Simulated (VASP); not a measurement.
LaP in VASP 6.6.1, single-point calculation

INCAR

```
ALGO = VeryFast
LASPH = .TRUE.
AMIX = 0.05
IBRION = -1
ISMEAR = -1
LWAVE = .FALSE.
NBANDS = 15
LCHARG = .FALSE.
PREC = Accurate
ISIF = 2
GGA = PE
EDIFF = 1E-7
LREAL = .FALSE.
NELM = 79
SIGMA = 0.02
NSW = 0
ENCUT = 600
```

KPOINTS

```
KPOINTS created by Atomic Simulation Environment
0
Gamma
8 8 8
0 0 0
```

POSCAR

```
La P
 1.0000000000000000
     0.0000000000000000    3.0374387733999999    3.0374387733999999
     3.2120915027999999    0.0000000000000000    3.0374387733999999
     3.2120915027999999    3.0374387733999999    0.0000000000000000
 La  P
   1   1
Cartesian
  0.0000000000000000  0.0000000000000000  0.0000000000000000
  3.2120915027999999  3.0374387733999995  3.0374387733999995
```

The recommended PBE PAW datasets give the neutral cell 16 valence electrons.

Command

```
mpirun -np 1 vasp_std
```

Predict the outcome of this run.

It didn't converge.

OSZICAR

```
N       E                     dE             d eps       ncg     rms          rms(c)
RMM:   1     0.158994505420E+03    0.15899E+03   -0.40493E+03   885   0.118E+03
RMM:   2     0.645531121832E+02   -0.94441E+02   -0.81407E+02   885   0.195E+02
RMM:   3     0.352991979408E+02   -0.29254E+02   -0.22112E+02   885   0.134E+02
RMM:   4     0.186293289080E+02   -0.16670E+02   -0.96475E+01   885   0.199E+02
RMM:   5     0.502306031989E+01   -0.13606E+02   -0.66512E+01   885   0.942E+01
RMM:   6    -0.142144046305E+01   -0.64445E+01   -0.33914E+01   885   0.865E+01
RMM:   7    -0.546030528158E+01   -0.40389E+01   -0.27237E+01   885   0.616E+01
RMM:   8    -0.789864721853E+01   -0.24383E+01   -0.16976E+01   885   0.576E+01
RMM:   9    -0.121847679526E+02   -0.42861E+01   -0.38629E+01  3132   0.429E+01
RMM:  10    -0.130093131471E+02   -0.82455E+00   -0.75260E+00  3331   0.144E+01
...
RMM:  71    -0.133588321808E+02   -0.10221E-04   -0.11444E-04  1761   0.283E-02    0.235E-03
RMM:  72    -0.133588428606E+02   -0.10680E-04   -0.11917E-04  1694   0.275E-02    0.237E-03
RMM:  73    -0.133588522278E+02   -0.93672E-05   -0.10573E-04  1754   0.269E-02    0.231E-03
RMM:  74    -0.133588618536E+02   -0.96258E-05   -0.10876E-04  1676   0.261E-02    0.235E-03
RMM:  75    -0.133588703509E+02   -0.84973E-05   -0.97566E-05  1602   0.255E-02    0.240E-03
RMM:  76    -0.133588791916E+02   -0.88407E-05   -0.10111E-04  1508   0.249E-02    0.243E-03
RMM:  77    -0.133588868554E+02   -0.76638E-05   -0.89407E-05  1511   0.243E-02    0.247E-03
RMM:  78    -0.133588950833E+02   -0.82279E-05   -0.95087E-05  1527   0.237E-02    0.250E-03
RMM:  79    -0.133589020831E+02   -0.69998E-05   -0.82957E-05  1557   0.235E-02
   1 F= -.13358902E+02 E0= -.13358817E+02  d E =-.170756E-03
```

Standard output (part)

```
...
 num prob  num prob RMM:  61    -0.133586921182E+02   -0.18715E-04   -0.19841E-04  2209   0.382E-02    0.220E-03
 num prob  num prob RMM:  62    -0.133587108076E+02   -0.18689E-04   -0.19842E-04  2156   0.367E-02    0.233E-03
WARNING in EDDRMM: call to ZHEGV failed, returncode =   6  3      5
 num prob  num prob  num prob RMM:  64    -0.133587436589E+02   -0.16466E-04   -0.17637E-04  1968   0.343E-02    0.246E-03
 num prob RMM:  65    -0.133587582052E+02   -0.14546E-04   -0.15713E-04  1905   0.335E-02    0.249E-03
 num prob  num prob RMM:  66    -0.133587727466E+02   -0.14541E-04   -0.15723E-04  1865   0.323E-02    0.253E-03
 num prob RMM:  67    -0.133587856625E+02   -0.12916E-04   -0.14102E-04  1802   0.315E-02    0.257E-03
 num prob  num prob  num prob  num prob RMM:  70    -0.133588219594E+02   -0.11831E-04   -0.13046E-04  1801   0.290E-02    0.231E-03
 num prob  num prob RMM:  72    -0.133588428606E+02   -0.10680E-04   -0.11917E-04  1694   0.275E-02    0.237E-03
WARNING in EDDRMM: call to ZHEGV failed, returncode =   6  3      9
 num prob  num prob  num prob RMM:  74    -0.133588618536E+02   -0.96258E-05   -0.10876E-04  1676   0.261E-02    0.235E-03
 num prob  num prob RMM:  76    -0.133588791916E+02   -0.88407E-05   -0.10111E-04  1508   0.249E-02    0.243E-03
WARNING in EDDRMM: call to ZHEGV failed, returncode =   8  4      5
 num prob RMM:  78    -0.133588950833E+02   -0.82279E-05   -0.95087E-05  1527   0.237E-02    0.250E-03
|     The electronic self-consistency was not achieved in the given           |
|     number of steps (NELM). The forces and other quantities evaluated       |
|     might not be reliable so examine the results carefully. If you find     |
|     spurious results, we suggest increasing NELM, if you were close to      |
|     convergence or switching to a different ALGO or adjusting the           |
|     density mixing parameters otherwise.                                    |
```

Time and hardware: the VASP run behind this (2 atoms in its input) lasted 6.6 min of wall time on one MPI rank of Intel Xeon Platinum 8488C. The host was shared, so the time is rough.
